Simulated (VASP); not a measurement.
# Y8ClF23 (a cell with a defect) in VASP: notebook

The runs below take Y8ClF23 (a cell with a defect) through single point, with PBE.

Everything below comes from runs of VASP 6.6.1. Logs are shortened: lines on timing, memory, paths and dates and some standing lists are left out, and cuts for length are marked.

## (1) The crystal as given

The cell holds a defect, 32 atoms: a = 8.123 Å, b = 7.732 Å, c = 9.371 Å, α = 55.72°, β = 51.86°, γ = 72.42°.

## (2) Single point, PBE (F vacancy, charge +1, ions relaxed)

The input, INCAR:

```
PREC     = Accurate       # precision mode
ENCUT    = 520            # plane-wave cutoff, eV
EDIFF    = 1E-6           # SCF threshold, eV
ISMEAR   = -1             # smearing method
SIGMA    = 0.01           # smearing width, eV
LREAL    = Auto         
LASPH    = T              # aspherical terms in the spheres
NELM     = 100            # most SCF steps
ALGO     = Fast           # electronic algorithm
ISIF     = 2              # what is computed and relaxed
LWAVE    = F              # write WAVECAR
LCHARG   = F              # write CHGCAR
GGA      = PE             # functional
NELECT   = 248.0        
NBANDS   = 146            # bands
```

The input, KPOINTS:

```
regular mesh
0
Gamma
  3 3 3
```

The input, POSCAR:

```
Y8F23
1.0
    0.0000000000      6.8561960900      4.3553997500
    6.3881841300      0.0000000000      4.3553997500
    6.3881841300      6.8561960900      0.0000000000
Y F
8 23
Direct
    0.5296684196      0.4119191616      0.2202919433
    0.0297080567      0.9118795245      0.7203315804
    0.8948241117      0.5241993738      0.3551758883
    0.4020478386      0.0281285893      0.8479521614
    0.5868972735      0.9758206949      0.1558770270
    0.0941229730      0.4685949953      0.6631027265
    0.9568632937      0.0594587007      0.2931367063
    0.4860798311      0.6064894978      0.7639201689
    0.3159252376      0.0582004962      0.1152073440
    0.8279603483      0.5632333104      0.6087418201
    0.5286568556      0.3309004028      0.0150718962
    0.0604913700      0.8200607265      0.5123028438
    0.7996156452      0.3649590356      0.2713570593
    0.2521494420      0.8538093620      0.8157739606
    0.3714625054      0.2594317441      0.5744371737
    0.8574618606      0.7574602070      0.0789502698
    0.6502588879      0.9278645838      0.5997411121
    0.9279571879      0.1615644623      0.8177150494
    0.4322849506      0.6572366996      0.3220428121
    0.5796167676      0.3483824713      0.6703832324
    0.0693143118      0.8322637047      0.1806856882
    0.3455783249      0.0629306541      0.4141755108
    0.8358244892      0.5726844897      0.9044216751
    0.1347926560      0.2393330779      0.9340747624
    0.6412581799      0.7499354789      0.4220396517
    0.7376971562      0.1428549403      0.1895086300
    0.2349281038      0.6246291546      0.7213431444
    0.9786429407      0.1859317401      0.4503843548
    0.4342260394      0.6717327646      0.9978505580
    0.1710497302      0.4438723375      0.3925381394
    0.6755628263      0.9553314232      0.8785374946
```

Potentials or basis: VASP PAW PBE potentials, release 64 (Y_sv, F).

Command:

```sh
> cat potpaw_PBE.64/Y_sv/POTCAR potpaw_PBE.64/F/POTCAR > POTCAR
> mpirun -np 1 vasp_std > vasp.out
```

OUTCAR:

```text
PREC = Accurate
   ENCUT = 520
   EDIFF = 1E-6
   ISMEAR = -1
   LREAL = Auto
   LASPH = T
   NELM = 100
   ISIF = 2
   GGA = PE
   NELECT = 248.0

 ion  position               nearest neighbor table
   1  0.530  0.412  0.220-  23 2.26  26 2.28  15 2.30  29 2.31  19 2.31  30 2.31  11 2.34  13 2.41
                            22 2.53   6 3.59   5 3.60   8 3.87   7 3.88   5 4.18   6 4.19   3 4.31
   2  0.030  0.912  0.720-  22 2.26  12 2.28  31 2.30  14 2.31  18 2.31  16 2.31  27 2.34  28 2.41
                            23 2.53   5 3.59   6 3.60   8 3.87   7 3.88   6 4.18   5 4.19   3 4.31
   3  0.895  0.524  0.355-  21 2.27  13 2.27  28 2.27  10 2.27  25 2.27  20 2.32  16 2.33  30 2.33
                             8 3.44   7 3.79   6 3.88   5 3.88   7 3.99   4 4.31   2 4.31   1 4.31
   4  0.402  0.028  0.848-  15 2.28  31 2.28   9 2.28  24 2.28  29 2.30  14 2.30  17 2.32  20 2.35
                            21 2.46   7 3.54   8 3.55   6 3.80   5 3.80   7 4.21   8 4.28   3 4.31
   5  0.587  0.976  0.156-  26 2.27  19 2.28   9 2.30  22 2.31  16 2.32  31 2.32  11 2.33  25 2.34
                            18 2.49   2 3.59   1 3.60   4 3.80   3 3.88   1 4.18   2 4.19   7 4.24
   6  0.094  0.469  0.663-  12 2.27  18 2.28  24 2.30  23 2.31  30 2.32  15 2.32  27 2.33  10 2.34
                            19 2.49   1 3.59   2 3.60   4 3.80   3 3.88   2 4.18   1 4.19   7 4.24
   7  0.957  0.059  0.293-  17 2.21  21 2.23  13 2.28  28 2.28  12 2.29  26 2.29  24 2.30   9 2.30
                             4 3.54   3 3.79   1 3.88   2 3.88   3 3.99   8 4.02   4 4.21   5 4.24
   8  0.486  0.606  0.764-  25 2.22  10 2.22  27 2.26  11 2.26  14 2.28  29 2.28  17 2.34  20 2.36
                             3 3.44   4 3.55   1 3.87   2 3.87   7 4.02   4 4.28   5 4.31   6 4.31
   9  0.316  0.058  0.115-   4 2.28   7 2.30   5 2.30
[... 20 lines left out ...]
  30  0.171  0.444  0.393-   1 2.31   6 2.32   3 2.33
  31  0.676  0.955  0.879-   4 2.28   2 2.30   5 2.32

  LATTYP: Found a face centered orthorhombic cell.
 ALAT       =     8.7107995000
 B/A-ratio  =     1.4667273951
 C/A-ratio  =     1.5741829645

  Lattice vectors:

 A1 = (   6.3881841300,   6.8561960900,   0.0000000000)
 A2 = (   0.0000000000,   6.8561960900,   4.3553997500)
 A3 = (   6.3881841300,   0.0000000000,   4.3553997500)

Analysis of symmetry for initial positions (statically):
=====================================================================
 Subroutine PRICEL returns:
 Original cell was already a primitive cell.

 Routine SETGRP: Setting up the symmetry group for a
 face centered orthorhombic supercell.

 Subroutine GETGRP returns: Found  2 space group operations
 (whereof  1 operations were pure point group operations)
 out of a pool of  8 trial point group operations.

The static configuration has the point symmetry C_1 .
 The point group associated with its full space group is C_1h.

Analysis of symmetry for dynamics (positions and initial velocities):
=====================================================================
 Subroutine PRICEL returns:
 Original cell was already a primitive cell.

 Routine SETGRP: Setting up the symmetry group for a
 face centered orthorhombic supercell.

 Subroutine GETGRP returns: Found  2 space group operations
 (whereof  1 operations were pure point group operations)
 out of a pool of  8 trial point group operations.

The dynamic configuration has the point symmetry C_1 .
 The point group associated with its full space group is C_1h.

 Subroutine INISYM returns: Found  2 space group operations
 (whereof  1 operations are pure point group operations),
 and found     1 'primitive' translations

----------------------------------------------------------------------------------------

                                     Primitive cell

  volume of cell :     381.5212

  direct lattice vectors                    reciprocal lattice vectors
     0.000000000  6.856196090  4.355399750    -0.078269503  0.072926736  0.114800025
     6.388184130  0.000000000  4.355399750     0.078269503 -0.072926736  0.114800025
     6.388184130  6.856196090  0.000000000     0.078269503  0.072926736 -0.114800025

  length of vectors
     8.122618531  7.731649466  9.371036298     0.156918672  0.156918672  0.156918672

  position of ions in fractional coordinates (direct lattice)
     0.529668420  0.411919162  0.220291943
     0.029708057  0.911879525  0.720331580
     0.894824112  0.524199374  0.355175888
     0.402047839  0.028128589  0.847952161
     0.586897273  0.975820695  0.155877027
     0.094122973  0.468594995  0.663102727
[... 23 lines left out ...]
     0.171049730  0.443872337  0.392538139
     0.675562826  0.955331423  0.878537495

  ion indices of the primitive-cell ions
   primitive index   ion index
                 1           1
                 2           2
                 3           3
                 4           4
                 5           5
                 6           6
[... 23 lines left out ...]
                30          30
                31          31

----------------------------------------------------------------------------------------

 KPOINTS: regular mesh

Automatic generation of k-mesh.
 Grid dimensions read from file:
 generate k-points for:    3    3    3

 Generating k-lattice:

  Cartesian coordinates                     Fractional coordinates (reciprocal lattice)
    -0.026089834  0.024308912  0.038266675     0.333333333  0.000000000  0.000000000
     0.026089834 -0.024308912  0.038266675     0.000000000  0.333333333  0.000000000
     0.026089834  0.024308912 -0.038266675     0.000000000  0.000000000  0.333333333

  Length of vectors
     0.052306224  0.052306224  0.052306224

  Shift w.r.t. Gamma in fractional coordinates (k-lattice)
     0.000000000  0.000000000  0.000000000

 Subroutine IBZKPT returns following result:
 ===========================================

 Found     10 irreducible k-points:

 Following reciprocal coordinates:
            Coordinates               Weight
  0.000000  0.000000  0.000000      1.000000
  0.333333 -0.000000  0.000000      4.000000
 -0.000000  0.333333  0.000000      4.000000
  0.333333  0.333333  0.000000      2.000000
 -0.333333  0.333333 -0.000000      4.000000
  0.333333  0.000000  0.333333      2.000000
 -0.333333  0.000000  0.333333      2.000000
 -0.333333  0.333333 -0.333333      2.000000
  0.000000  0.333333  0.333333      2.000000
 -0.333333  0.333333  0.333333      4.000000
   k-points           NKPTS =     10   k-points in BZ     NKDIM =     10   number of bands    NBANDS=    146
   number of dos      NEDOS =    301   number of ions     NIONS =     31
   total plane-waves  NPLWV = 252000
   dimension x,y,z NGX =    60 NGY =   60 NGZ =   70
   dimension x,y,z NGXF=   120 NGYF=  120 NGZF=  140
   ions per type =               8  23
   NGX,Y,Z   is equivalent  to a cutoff of  12.28, 12.90, 12.42 a.u.
   NGXF,Y,Z  is equivalent  to a cutoff of  24.56, 25.80, 24.84 a.u.
 SYSTEM =  unknown system
   PREC   = accura    normal or accurate (medium, high low for compatibility)
   ISTART =      0    job   : 0-new  1-cont  2-samecut
   ICHARG =      2    charge: 1-file 2-atom 10-const
   ISPIN  =      1    spin polarized calculation?
   LNONCOLLINEAR =      F non collinear calculations
   LSORBIT =      F    spin-orbit coupling
   LASPH  =      T    aspherical Exc in radial PAW
   ENCUT  =  520.0 eV  38.22 Ry    6.18 a.u.  15.10 14.38 17.42*2*pi/ulx,y,z
   NELM   =    100;   NELMIN=  2; NELMDL= -5     # of ELM steps
   EDIFF  = 0.1E-05   stopping-criterion for ELM
   LREAL  =      T    real-space projection
   EDIFFG = 0.1E-04   stopping-criterion for IOM
   NSW    =      0    number of steps for IOM
   IBRION =     -1    ionic relax: 0-MD 1-quasi-New 2-CG
   NFREE  =      0    steps in history (QN), initial steepest desc. (CG)
   ISIF   =      2    stress and relaxation
   ISYM   =      2    0-nonsym 1-usesym 2-fastsym
   POTIM  = 0.5000    time-step for ionic-motion
   TEBEG  =    0.0;   TEEND  =   0.0 temperature during run
   PSTRESS=    0.0 pullay stress
   NELECT =     248.0000    total number of electrons
   NUPDOWN=      -1.0000    fix difference up-down
   EMIN   =  10.00;   EMAX   =-10.00  energy-range for DOS
   EFERMI =   0.00;   METHOD = LEGACY
   ISMEAR =    -1;   SIGMA  =   0.01  broadening in eV -4-tet -1-fermi 0-gaus
   EFERMI_NEDOS =   21; number of points for ismear=-14 and -15
   IALGO  =     68    algorithm
   IMIX   =      4    mixing-type and parameters
     AMIX     =   0.40;   BMIX     =  1.00
     AMIX_MAG =   1.60;   BMIX_MAG =  1.00
  volume/ion in A,a.u.               =      12.31        83.05
  Fermi-wavevector in a.u.,A,eV,Ry     =   1.418140  2.679896 27.362971  2.011122
  Thomas-Fermi vector in A             =   2.539297
   LORBIT       =      0    0 simple, 1 ext, 2 COOP (PROOUT), +10 PAW based schemes
   GGA     = PE    functional components
   LHFCALC =     F    Hartree Fock is set to
   AEXX    =    0.0000 exact exchange contribution
   IVDW    =     0    specifies the selected vdW correction
   LEPSILON=     F    determine dielectric tensor
   LRPA    =     F    only Hartree local field effects (RPA)
 non-spin polarized calculation
 RMM-DIIS sequential band-by-band and
  energy-cutoff  :      520.00
  volume of cell :      381.52
 maximum number of plane-waves:     10295
   NGX = 31   NGY = 29   NGZ = 35

 number of electron     247.9999981 magnetization

 Free energy of the ion-electron system (eV)
  ---------------------------------------------------
  ext. energy  EPLUGINS =         0.00000000
  ---------------------------------------------------
  free energy    TOTEN  =      -223.90473672 eV

  energy without entropy =     -223.90473672  energy(sigma->0) =     -223.90473672

 E-fermi :  -0.0832     XC(G=0): -10.3804

 val. band max:       -0.3242513292   @ k =  -0.3333   0.3333  -0.0000
 cond. band min:       6.1172570963   @ k =   0.0000   0.0000   0.0000
 fundamental gap:      6.4415084255
 Fermi energy:        -0.0831823869

 k-point     1 :       0.0000    0.0000    0.0000
  band No.  band energies     occupation
      1     -39.3333      2.00000
      2     -39.2859      2.00000
      3     -39.0906      2.00000
      4     -39.0721      2.00000
      5     -39.0650      2.00000
      6     -39.0464      2.00000
[... 1379 lines left out ...]
    135       8.1585      0.00000
    136       8.2083      0.00000
 [bands above 136 left out]

------------------------ aborting loop because EDIFF is reached ----------------------------------------

  FORCE on cell =-STRESS in cart. coord.  units (eV):
  Direction    XX          YY          ZZ          XY          YZ          ZX
  --------------------------------------------------------------------------------------
  -------------------------------------------------------------------------------------
  Total        3.8859441     -1.0842442      4.3406846      0.0000000      0.0000000      0.1741973
  in kB       16.3188090     -4.5532241     18.2284666      0.0000000      0.0000000      0.7315321
  external PRESSURE =       9.9980172 kB  Pullay stress =       0.0000000 kB

 VOLUME and BASIS-vectors are now :
 -----------------------------------------------------------------------------
  energy-cutoff  :      520.00
  volume of cell :      381.52
      direct lattice vectors                 reciprocal lattice vectors
     0.000000000  6.856196090  4.355399750    -0.078269503  0.072926736  0.114800025
     6.388184130  0.000000000  4.355399750     0.078269503 -0.072926736  0.114800025
     6.388184130  6.856196090  0.000000000     0.078269503  0.072926736 -0.114800025

 POSITION                                       TOTAL-FORCE (eV/Angst)
 -----------------------------------------------------------------------------------
      4.03868      5.14188      4.10099         0.002927      0.003107      0.001985
     10.42687      5.14242      4.10099         0.002927     -0.003107      0.001985
      5.61761      8.57025      6.18041        -0.013558      0.000000      0.013900
      5.59657      8.57025      1.87359        -0.009362      0.000000     -0.001780
      7.22949      5.09261      6.80626         0.006045      0.004228     -0.002952
      7.22949      5.19169      2.45086         0.006045     -0.004228     -0.002952
[... 23 lines left out ...]
      5.34314      3.86407      2.67823        -0.002796      0.000390      0.002889
     11.71509     10.65522      7.10320        -0.005474     -0.004654      0.000710
 -----------------------------------------------------------------------------------
    total drift:                               -0.010779     -0.000196     -0.006138

  FREE ENERGIE OF THE ION-ELECTRON SYSTEM (eV)
  ---------------------------------------------------
  free  energy   TOTEN  =      -223.9047367234 eV

  energy  without entropy=     -223.9047367234  energy(sigma->0) =     -223.90473672
```

Run time: 28 min. Hardware: 1 thread of AMD EPYC 9R45 (Zen 5), shared host; peak memory 0.74 GiB.

What came out:

| Quantity | Value |
| --- | --- |
| Free energy | -223.9047 eV |
| Largest force | 0.019 eV/Å |
| Band gap on the k mesh | 6.44 eV, indirect (least direct gap 6.50 eV) |

Forces on the atoms (eV/Å):
```
Y    0.003  0.003  0.002
Y    0.003 -0.003  0.002
Y   -0.014  0.000  0.014
Y   -0.009  0.000 -0.002
Y    0.006  0.004 -0.003
Y    0.006 -0.004 -0.003
Y   -0.008  0.000 -0.001
Y   -0.003  0.000 -0.002
F    0.002  0.007  0.002
F    0.007  0.009  0.003
F   -0.001 -0.004  0.000
F   -0.004 -0.002  0.000
F    0.003 -0.007 -0.002
F    0.006 -0.003  0.000
F   -0.005  0.005  0.001
F   -0.003  0.000  0.003
F    0.004  0.000 -0.008
F    0.002  0.001 -0.001
F    0.002 -0.001 -0.001
F   -0.002  0.000 -0.011
F   -0.011  0.000 -0.004
F    0.006  0.000  0.001
F    0.006  0.000  0.001
F    0.002 -0.007  0.002
F    0.007 -0.009  0.003
F   -0.004  0.002  0.000
F   -0.001  0.004  0.000
F    0.003  0.007 -0.002
F    0.006  0.003  0.000
F   -0.003  0.000  0.003
F   -0.005 -0.005  0.001
```

Caveat: the cell carries a net charge on a neutralising background, which shifts energy and pressure; the cell is charged against a uniform background, so pressure and absolute levels hang on convention.

## (3) Single point, PBE

The input, INCAR:

```
SYSTEM = Y8ClF23
ALGO = Fast
EDIFF = 1E-6
ENCUT = 520
GGA = PE
ISIF = 2
ISMEAR = -1
LASPH = .TRUE.
LCHARG = .FALSE.
LREAL = Auto
LWAVE = .FALSE.
NBANDS = 150
NELM = 100
PREC = Accurate
SIGMA = 0.01
```

The input, KPOINTS:

```
k-points
0
G
  3 3 3
  0 0 0
```

The input, POSCAR:

```
Y8ClF23
1.0
    0.0000000000      6.8561960900      4.3553997500
    6.3881841300      0.0000000000      4.3553997500
    6.3881841300      6.8561960900      0.0000000000
Y F Cl
8 23 1
Direct
    0.5267870693      0.4103695657      0.2210295678
    0.0289704322      0.9081862028      0.7232129307
    0.8871423459      0.5190808001      0.3628576541
    0.4062893127      0.0311673096      0.8437106873
    0.5914025758      0.9773614655      0.1524089259
    0.0975910741      0.4711729673      0.6585974242
    0.9604817003      0.0667233637      0.2895182997
    0.4976977625      0.6194588277      0.7523022375
    0.3227074085      0.0376067737      0.1178256960
    0.8350130595      0.5660645266      0.6045000070
    0.5696603137      0.3324955191     -0.0045774096
    0.0541482171      0.8241191901      0.5115950597
    0.7430241320      0.3506661153      0.3205305160
    0.2625399958      0.8696521138      0.7979479881
    0.3599155312      0.2587770110      0.5769382579
    0.8572651724      0.7575292576      0.0794783202
    0.6545805927      0.9321443208      0.5954194073
    0.9295297026      0.1590748067      0.8173966409
    0.4326033591      0.6560011502      0.3204702974
    0.5663474520      0.3512070579      0.6836525480
    0.0671389216      0.8317281877      0.1828610784
    0.3415846576      0.0764067747      0.4016742449
    0.8483257551      0.5696656772      0.9084153424
    0.1321743040      0.2281398781      0.9272925915
    0.6454999930      0.7555775931      0.4149869405
    0.7384049403      0.1398624670      0.1958517829
    0.2545774096      0.6475784232      0.6803396863
    0.9294694840      0.1642207633      0.5069758680
    0.4520520119      0.6801400977      0.9874600042
    0.1705216798      0.4442727502      0.3927348276
    0.6730617421      0.9456308001      0.8900844688
    0.1634918918      0.4179182426      0.0865081082
```

Potentials or basis: VASP PAW PBE potentials, release 64 (Y_sv, F, Cl).

Command:

```sh
> cat potpaw_PBE.64/Y_sv/POTCAR potpaw_PBE.64/F/POTCAR potpaw_PBE.64/Cl/POTCAR > POTCAR
> mpirun -np 1 vasp_std > vasp.out
```

It took 32 min on 1 thread of Intel Xeon Platinum 8488C (Sapphire Rapids), shared host; peak memory 0.77 GiB.

The run converged. Its results:

```
Free energy            : -222.6501 eV
Pressure               : 8.3 GPa
Largest force          : 0.035 eV/Å
Band gap on the k mesh : 6.57 eV, indirect (least direct gap 6.59 eV)
```

Forces in eV/Å, atoms in the order of the input:
```
Y    0.004  0.000  0.003
Y    0.004  0.000  0.003
Y   -0.034  0.000  0.010
Y   -0.009  0.000  0.006
Y    0.008  0.007 -0.004
Y    0.008 -0.007 -0.004
Y    0.011  0.000  0.007
Y    0.006  0.000 -0.023
F   -0.001  0.004  0.002
F    0.005  0.005  0.004
F   -0.002 -0.012 -0.002
F    0.000 -0.002  0.005
F   -0.001 -0.002  0.005
F   -0.001 -0.007 -0.005
F   -0.003  0.004 -0.004
F   -0.004  0.004 -0.001
F    0.001  0.000 -0.001
F    0.005  0.001 -0.001
F    0.005 -0.001 -0.001
F   -0.003  0.000 -0.009
F   -0.008  0.000  0.002
F    0.004  0.001  0.001
F    0.004 -0.001  0.001
F   -0.001 -0.004  0.002
F    0.005 -0.005  0.004
F    0.000  0.002  0.005
F   -0.002  0.012 -0.002
F   -0.001  0.002  0.005
F   -0.001  0.007 -0.005
F   -0.004 -0.004 -0.001
F   -0.003 -0.004 -0.004
Cl   0.004  0.000  0.000
```

Stress tensor (GPa, compression positive):
```
 9.12  0.00 -1.86
 0.00  5.65  0.00
-1.86  0.00 10.00
```

Levels at points of the mesh, in eV from the valence-band top:
| k point | band 125 | band 126 | band 127 | band 128 | band 129 | band 130 | band 131 | band 132 |
| --- | --- | --- | --- | --- | --- | --- | --- | --- |
| (0.00, 0.00, 0.00) | -1.09 | -0.73 | -0.65 | -0.01 | 6.84 | 6.96 | 7.01 | 7.06 |

Expect the measured gap to be larger: semilocal functionals such as PBE lack the derivative discontinuity.
